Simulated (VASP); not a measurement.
# SbAs (P1) in VASP: further runs

Runs on SbAs. Level: PBEsol. Tasks: single point.

Program: VASP 6.6.1. These are calculated values, not measurements. Logs are shortened: lines on timing, memory, paths and dates and some standing lists are left out, and cuts for length are marked.

**1. The cell of the first run**

The typed cell holds 2 atoms: a = 4.295 Å, b = 4.295 Å, c = 4.295 Å, α = 55.88°, β = 55.88°, γ = 55.88°.

**2. Single point, PBEsol (atom 2 (As) moved by (-0.300, +0.600) A along [1 1 0] and z)**

File INCAR:

```
SYSTEM = SbAs
PREC = Accurate ; ENCUT = 520
EDIFF = 1E-7 ; ISMEAR = 0
SIGMA = 0.15 ; LREAL = .FALSE.
LASPH = .TRUE. ; NELM = 60
ALGO = Normal ; ISIF = 2
LWAVE = .FALSE. ; LCHARG = .TRUE.
GGA = PS ; LELF = .TRUE.
LVHAR = .TRUE. ; NBANDS = 12
```

File KPOINTS:

```
regular mesh
0
G
  12 12 12
  0 0 0
```

File POSCAR:

```
SbAs
1.0
    2.0127488605      1.1620610964      3.6123300000
   -2.0127488605      1.1620610964      3.6123300000
    0.0000000000     -2.3241221929      3.6123300000
Sb As
1 1
Direct
    0.5000000000      0.5000000000      0.5000000000
   -0.0277558492      0.0776383401      0.1162152908
```

Potentials or basis: VASP PAW PBE potentials, release 64 (Sb, As).

The run is started by

```
$ cat potpaw_PBE.64/Sb/POTCAR potpaw_PBE.64/As/POTCAR > POTCAR
$ mpirun -np 1 vasp_std > vasp.out
```

OUTCAR:

```text
SYSTEM = SbAs
   PREC = Accurate
   ENCUT = 520
   EDIFF = 1E-7
   ISMEAR = 0
   LREAL = .FALSE.
   LASPH = .TRUE.
   NELM = 60
   ISIF = 2
   GGA = PS

 ion  position               nearest neighbor table
   1  0.500  0.500  0.500-   2 2.37   2 2.70   2 2.82   2 3.21   2 3.30
   2  0.972  0.078  0.116-   1 2.37   1 2.70   1 2.82   1 3.21   1 3.30

  LATTYP: Found a trigonal (rhomboedric) cell.
 ALAT       =     4.2954012614
 COS(alpha) =     0.5608613182

  Lattice vectors:

 A1 = (   2.0127488605,   1.1620610964,   3.6123300000)
 A2 = (  -2.0127488605,   1.1620610964,   3.6123300000)
 A3 = (   0.0000000000,  -2.3241221929,   3.6123300000)

Analysis of symmetry for initial positions (statically):
=====================================================================
 Subroutine PRICEL returns:
 Original cell was already a primitive cell.

 Routine SETGRP: Setting up the symmetry group for a
 trigonal (rhombohedral) supercell.

 Subroutine GETGRP returns: Found  1 space group operations
 (whereof  1 operations were pure point group operations)
 out of a pool of 12 trial point group operations.

The static configuration has the point symmetry C_1 .

Analysis of symmetry for dynamics (positions and initial velocities):
=====================================================================
 Subroutine PRICEL returns:
 Original cell was already a primitive cell.

 Routine SETGRP: Setting up the symmetry group for a
 trigonal (rhombohedral) supercell.

 Subroutine GETGRP returns: Found  1 space group operations
 (whereof  1 operations were pure point group operations)
 out of a pool of 12 trial point group operations.

The dynamic configuration has the point symmetry C_1 .

 Subroutine INISYM returns: Found  1 space group operations
 (whereof  1 operations are pure point group operations),
 and found     1 'primitive' translations

----------------------------------------------------------------------------------------

                                     Primitive cell

  volume of cell :      50.6941

  direct lattice vectors                    reciprocal lattice vectors
     2.012748860  1.162061096  3.612330000     0.248416486  0.143423325  0.092276545
    -2.012748860  1.162061096  3.612330000    -0.248416486  0.143423325  0.092276545
     0.000000000 -2.324122193  3.612330000     0.000000000 -0.286846651  0.092276545

  length of vectors
     4.295401261  4.295401261  4.295401261     0.301323683  0.301323683  0.301323683

  position of ions in fractional coordinates (direct lattice)
     0.500000000  0.500000000  0.500000000
     0.972244151  0.077638340  0.116215291

  ion indices of the primitive-cell ions
   primitive index   ion index
                 1           1
                 2           2

----------------------------------------------------------------------------------------

 KPOINTS: regular mesh

Automatic generation of k-mesh.
 Grid dimensions read from file:
 generate k-points for:   12   12   12

 Generating k-lattice:

  Cartesian coordinates                     Fractional coordinates (reciprocal lattice)
     0.020701374  0.011951944  0.007689712     0.083333333  0.000000000  0.000000000
    -0.020701374  0.011951944  0.007689712     0.000000000  0.083333333  0.000000000
     0.000000000 -0.023903888  0.007689712     0.000000000  0.000000000  0.083333333

  Length of vectors
     0.025110307  0.025110307  0.025110307

  Shift w.r.t. Gamma in fractional coordinates (k-lattice)
     0.000000000  0.000000000  0.000000000

 Subroutine IBZKPT returns following result:
 ===========================================

 Found    868 irreducible k-points:

 Following reciprocal coordinates:
            Coordinates               Weight
  0.000000  0.000000  0.000000      1.000000
  0.083333 -0.000000  0.000000      2.000000
 -0.000000  0.083333  0.000000      2.000000
  0.000000  0.000000  0.083333      2.000000
  0.166667  0.000000  0.000000      2.000000
  0.000000  0.166667  0.000000      2.000000
[... 16 lines left out ...]
  0.166667  0.083333 -0.000000      2.000000
 -0.166667 -0.000000 -0.083333      2.000000
 [... further k-points ...]
   k-points           NKPTS =    868   k-points in BZ     NKDIM =    868   number of bands    NBANDS=     12
   number of dos      NEDOS =    301   number of ions     NIONS =      2
   total plane-waves  NPLWV =  32768
   dimension x,y,z NGX =    32 NGY =   32 NGZ =   32
   dimension x,y,z NGXF=    64 NGYF=   64 NGZF=   64
   ions per type =               1   1
   NGX,Y,Z   is equivalent  to a cutoff of  12.39, 12.39, 12.39 a.u.
   NGXF,Y,Z  is equivalent  to a cutoff of  24.77, 24.77, 24.77 a.u.
 SYSTEM =  SbAs
   PREC   = accura    normal or accurate (medium, high low for compatibility)
   ISTART =      0    job   : 0-new  1-cont  2-samecut
   ICHARG =      2    charge: 1-file 2-atom 10-const
   ISPIN  =      1    spin polarized calculation?
   LNONCOLLINEAR =      F non collinear calculations
   LSORBIT =      F    spin-orbit coupling
   LASPH  =      T    aspherical Exc in radial PAW
   ENCUT  =  520.0 eV  38.22 Ry    6.18 a.u.   7.99  7.99  7.99*2*pi/ulx,y,z
   NELM   =     60;   NELMIN=  2; NELMDL= -5     # of ELM steps
   EDIFF  = 0.1E-06   stopping-criterion for ELM
   LREAL  =      F    real-space projection
   EDIFFG = 0.1E-05   stopping-criterion for IOM
   NSW    =      0    number of steps for IOM
   IBRION =     -1    ionic relax: 0-MD 1-quasi-New 2-CG
   NFREE  =      0    steps in history (QN), initial steepest desc. (CG)
   ISIF   =      2    stress and relaxation
   ISYM   =      2    0-nonsym 1-usesym 2-fastsym
   POTIM  = 0.5000    time-step for ionic-motion
   TEBEG  =    0.0;   TEEND  =   0.0 temperature during run
   PSTRESS=    0.0 pullay stress
   NELECT =      10.0000    total number of electrons
   NUPDOWN=      -1.0000    fix difference up-down
   EMIN   =  10.00;   EMAX   =-10.00  energy-range for DOS
   EFERMI =   0.00;   METHOD = LEGACY
   ISMEAR =     0;   SIGMA  =   0.15  broadening in eV -4-tet -1-fermi 0-gaus
   EFERMI_NEDOS =   21; number of points for ismear=-14 and -15
   IALGO  =     38    algorithm
   IMIX   =      4    mixing-type and parameters
     AMIX     =   0.40;   BMIX     =  1.00
     AMIX_MAG =   1.60;   BMIX_MAG =  1.00
  volume/ion in A,a.u.               =      25.35       171.05
  Fermi-wavevector in a.u.,A,eV,Ry     =   0.952992  1.800893 12.356717  0.908193
  Thomas-Fermi vector in A             =   2.081606
   LORBIT       =      0    0 simple, 1 ext, 2 COOP (PROOUT), +10 PAW based schemes
   GGA     = PS    functional components
   LHFCALC =     F    Hartree Fock is set to
   AEXX    =    0.0000 exact exchange contribution
   IVDW    =     0    specifies the selected vdW correction
   LEPSILON=     F    determine dielectric tensor
   LRPA    =     F    only Hartree local field effects (RPA)
 non-spin polarized calculation
 Gauss-broadening in eV      SIGMA  =   0.15
  energy-cutoff  :      520.00
  volume of cell :       50.69
 maximum number of plane-waves:      1394
   NGX = 15   NGY = 15   NGZ = 15

 number of electron      10.0000000 magnetization

 Free energy of the ion-electron system (eV)
  ---------------------------------------------------
  ext. energy  EPLUGINS =         0.00000000
  ---------------------------------------------------
  free energy    TOTEN  =        -9.16541086 eV

  energy without entropy =       -9.16295869  energy(sigma->0) =       -9.16418478

 E-fermi :   6.5322     XC(G=0):  -9.8925

 val. band max:        6.5253218478   @ k =  -0.1667  -0.2500  -0.0833
 cond. band min:       6.5512261246   @ k =   0.0000   0.0000   0.5000
 fundamental gap:      0.0259042768
 Fermi energy:         6.5321988101

 k-point     1 :       0.0000    0.0000    0.0000
  band No.  band energies     occupation
      1      -7.7335      2.00000
      2       1.5873      2.00000
      3       3.6184      2.00000
      4       4.7574      2.00000
      5       5.1228      2.00000
      6       7.5570      0.00000
      7       8.1820      0.00000
      8      10.5615      0.00000
      9      12.2322      0.00000
     10      13.4908      0.00000
     11      13.5892      0.00000
     12      13.7407      0.00000

 k-point     2 :       0.0833   -0.0000    0.0000
  band No.  band energies     occupation
      1      -7.6490      2.00000
      2       1.1246      2.00000
      3       3.6732      2.00000
      4       4.8370      2.00000
      5       5.0480      2.00000
      6       7.7444      0.00000
      7       8.2853      0.00000
      8      10.2931      0.00000
      9      11.8063      0.00000
     10      12.9953      0.00000
     11      13.0435      0.00000
     12      14.4641      0.00000

 k-point     3 :      -0.0000    0.0833    0.0000
  band No.  band energies     occupation
      1      -7.6531      2.00000
      2       1.1669      2.00000
      3       3.7225      2.00000
      4       4.6742      2.00000
      5       5.1320      2.00000
      6       7.6663      0.00000
      7       8.2490      0.00000
      8      10.3525      0.00000
      9      11.9854      0.00000
     10      12.9071      0.00000
     11      13.0223      0.00000
     12      14.3938      0.00000
[... 286 lines left out ...]
 k-point    23 :       0.1667    0.0833   -0.0000
  band No.  band energies     occupation
      1      -7.4581      2.00000
      2       0.4925      2.00000
      3       3.2492      2.00000
      4       4.4154      2.00000
      5       5.8529      2.00000
      6       7.6683      0.00000
      7       7.9982      0.00000
      8      10.4750      0.00000
      9      11.8172      0.00000
     10      12.3616      0.00000
     11      13.3416      0.00000
     12      15.1259      0.00000

 k-point    24 :      -0.1667   -0.0000   -0.0833
  band No.  band energies     occupation
      1      -7.4493      2.00000
      2       0.3948      2.00000
      3       3.2565      2.00000
      4       4.6722      2.00000
      5       5.6385      2.00000
      6       7.8146      0.00000
      7       7.9808      0.00000
      8      10.4091      0.00000
      9      11.7003      0.00000
     10      12.3743      0.00000
     11      13.4427      0.00000
     12      15.2196      0.00000

 [... further k-points ...]

------------------------ aborting loop because EDIFF is reached ----------------------------------------

  FORCE on cell =-STRESS in cart. coord.  units (eV):
  Direction    XX          YY          ZZ          XY          YZ          ZX
  --------------------------------------------------------------------------------------
  -------------------------------------------------------------------------------------
  Total        4.3677306      1.4486090      1.8962914      1.8120122     -1.7605407     -2.4662119
  in kB      138.0413540     45.7830299     59.9319533     57.2683248    -55.6415780    -77.9441895
  external PRESSURE =      81.2521124 kB  Pullay stress =       0.0000000 kB

 VOLUME and BASIS-vectors are now :
 -----------------------------------------------------------------------------
  energy-cutoff  :      520.00
  volume of cell :       50.69
      direct lattice vectors                 reciprocal lattice vectors
     2.012748860  1.162061096  3.612330000     0.248416486  0.143423325  0.092276545
    -2.012748860  1.162061096  3.612330000    -0.248416486  0.143423325  0.092276545
     0.000000000 -2.324122193  3.612330000     0.000000000 -0.286846651  0.092276545

 POSITION                                       TOTAL-FORCE (eV/Angst)
 -----------------------------------------------------------------------------------
      0.00000     -0.00000      5.41850        -2.089921     -1.509124      2.421777
      1.80062      0.94993      4.21233         2.089921      1.509124     -2.421777
 -----------------------------------------------------------------------------------
    total drift:                                0.000020      0.000035      0.000045

  FREE ENERGIE OF THE ION-ELECTRON SYSTEM (eV)
  ---------------------------------------------------
  free  energy   TOTEN  =        -9.1654108585 eV

  energy  without entropy=       -9.1629586920  energy(sigma->0) =       -9.16418478
```

It took 11 min on 1 thread of Oxide Virtual Turin-like, shared host; peak memory 0.63 GiB.

What came out:

```
Free energy            : -9.1654 eV
Pressure               : 8.1 GPa
Largest force          : 3.537 eV/Å
Band gap on the k mesh : zero (bands 5 and 6 overlap by 0.43 eV)
```

Forces in eV/Å, atoms in the order of the input:
```
Sb  -2.090 -1.509  2.422
As   2.090  1.509 -2.422
```

Caveat: the cell differs from its parent crystal (atom 2 (As) moved by (-0.300, +0.600) A along [1 1 0] and z); the stress differs along the axes, from 5 to 14 GPa; semilocal functionals underestimate gaps, and a narrow one can read as zero; the PAW data sets were made with another functional, which shifts forces and pressure a little; spin-orbit coupling is left out, which moves the levels of the heavy elements.

**3. Single point, PBEsol (atom 2 (As) moved by (-0.300, -0.300) A along [1 1 0] and z)**

File INCAR:

```
PREC = Accurate
ENCUT = 520
EDIFF = 1E-6
ISMEAR = 0
SIGMA = 0.15
LREAL = False
LASPH = True
NELM = 80
ALGO = Normal
ISIF = 2
LWAVE = False
LCHARG = False
GGA = PS
NBANDS = 12
```

File KPOINTS:

```
regular mesh
0
Gamma
  12 12 12
```

POSCAR, as its differences from that of step 2:

```diff
@@ -9,2 +9,2 @@
     0.5000000000      0.5000000000      0.5000000000
-   -0.0277558492      0.0776383401      0.1162152908
+   -0.1108047400     -0.0054105508      0.0331663999
```

Potentials or basis: VASP PAW PBE potentials, release 64 (Sb, As).

The run is started by

```
$ cat potpaw_PBE.64/Sb/POTCAR potpaw_PBE.64/As/POTCAR > POTCAR
$ mpirun -np 1 vasp_std > vasp.out
```

Run time: 14 min. Hardware: 1 thread of Oxide Virtual Turin-like, shared host; peak memory 0.63 GiB.

The run converged. Its results:

```yaml
Free_energy: -9.5941 eV
Pressure: 0.4 GPa
Largest_force: 0.693 eV/Å
Band_gap_on_the_k_mesh: zero (bands 5 and 6 overlap by 0.41 eV)
```

Forces on the atoms (eV/Å):
```
Sb  -0.293 -0.564 -0.276
As   0.293  0.564  0.276
```

Stress tensor (GPa, compression positive):
```
 0.58  0.43  1.53
 0.43  2.56  2.75
 1.53  2.75 -1.83
```

Levels at points of the mesh, in eV from the Fermi level:
```
           k point  band 2  band 3  band 4  band 5  band 6  band 7  band 8  band 9
(0.00, 0.00, 0.00)   -5.09   -2.49   -1.89   -1.08    2.31    2.69    3.76    5.62
(0.50, 0.00, 0.00)   -9.11   -2.11   -1.74   -1.22   -0.26    0.84    0.95    7.72
(0.00, 0.50, 0.00)  -10.05   -2.26   -1.80   -0.55    0.11    0.53    1.38    7.98
(0.00, 0.00, 0.50)   -9.98   -2.47   -1.61   -0.63    0.15    0.77    1.13    8.04
(0.50, 0.50, 0.00)   -8.87   -5.23   -4.23   -3.36    1.91    5.68    5.72    7.35
(0.50, 0.00, 0.50)   -8.37   -5.60   -4.21   -3.27    1.54    5.91    5.98    7.12
(0.00, 0.50, 0.50)   -7.75   -6.04   -3.76   -3.66    1.39    5.53    6.38    6.97
(0.50, 0.50, 0.50)   -9.73   -1.87   -0.76   -0.05    0.30    1.46    1.67    7.61
```

Caveat: the cell differs from its parent crystal (atom 2 (As) moved by (-0.300, -0.300) A along [1 1 0] and z); semilocal functionals underestimate gaps, and a narrow one can read as zero; the PAW data sets were made with another functional, which shifts forces and pressure a little; spin-orbit coupling is left out, which moves the levels of the heavy elements.

The gap in the log of VASP goes by the Fermi energy; the results here count the filled bands.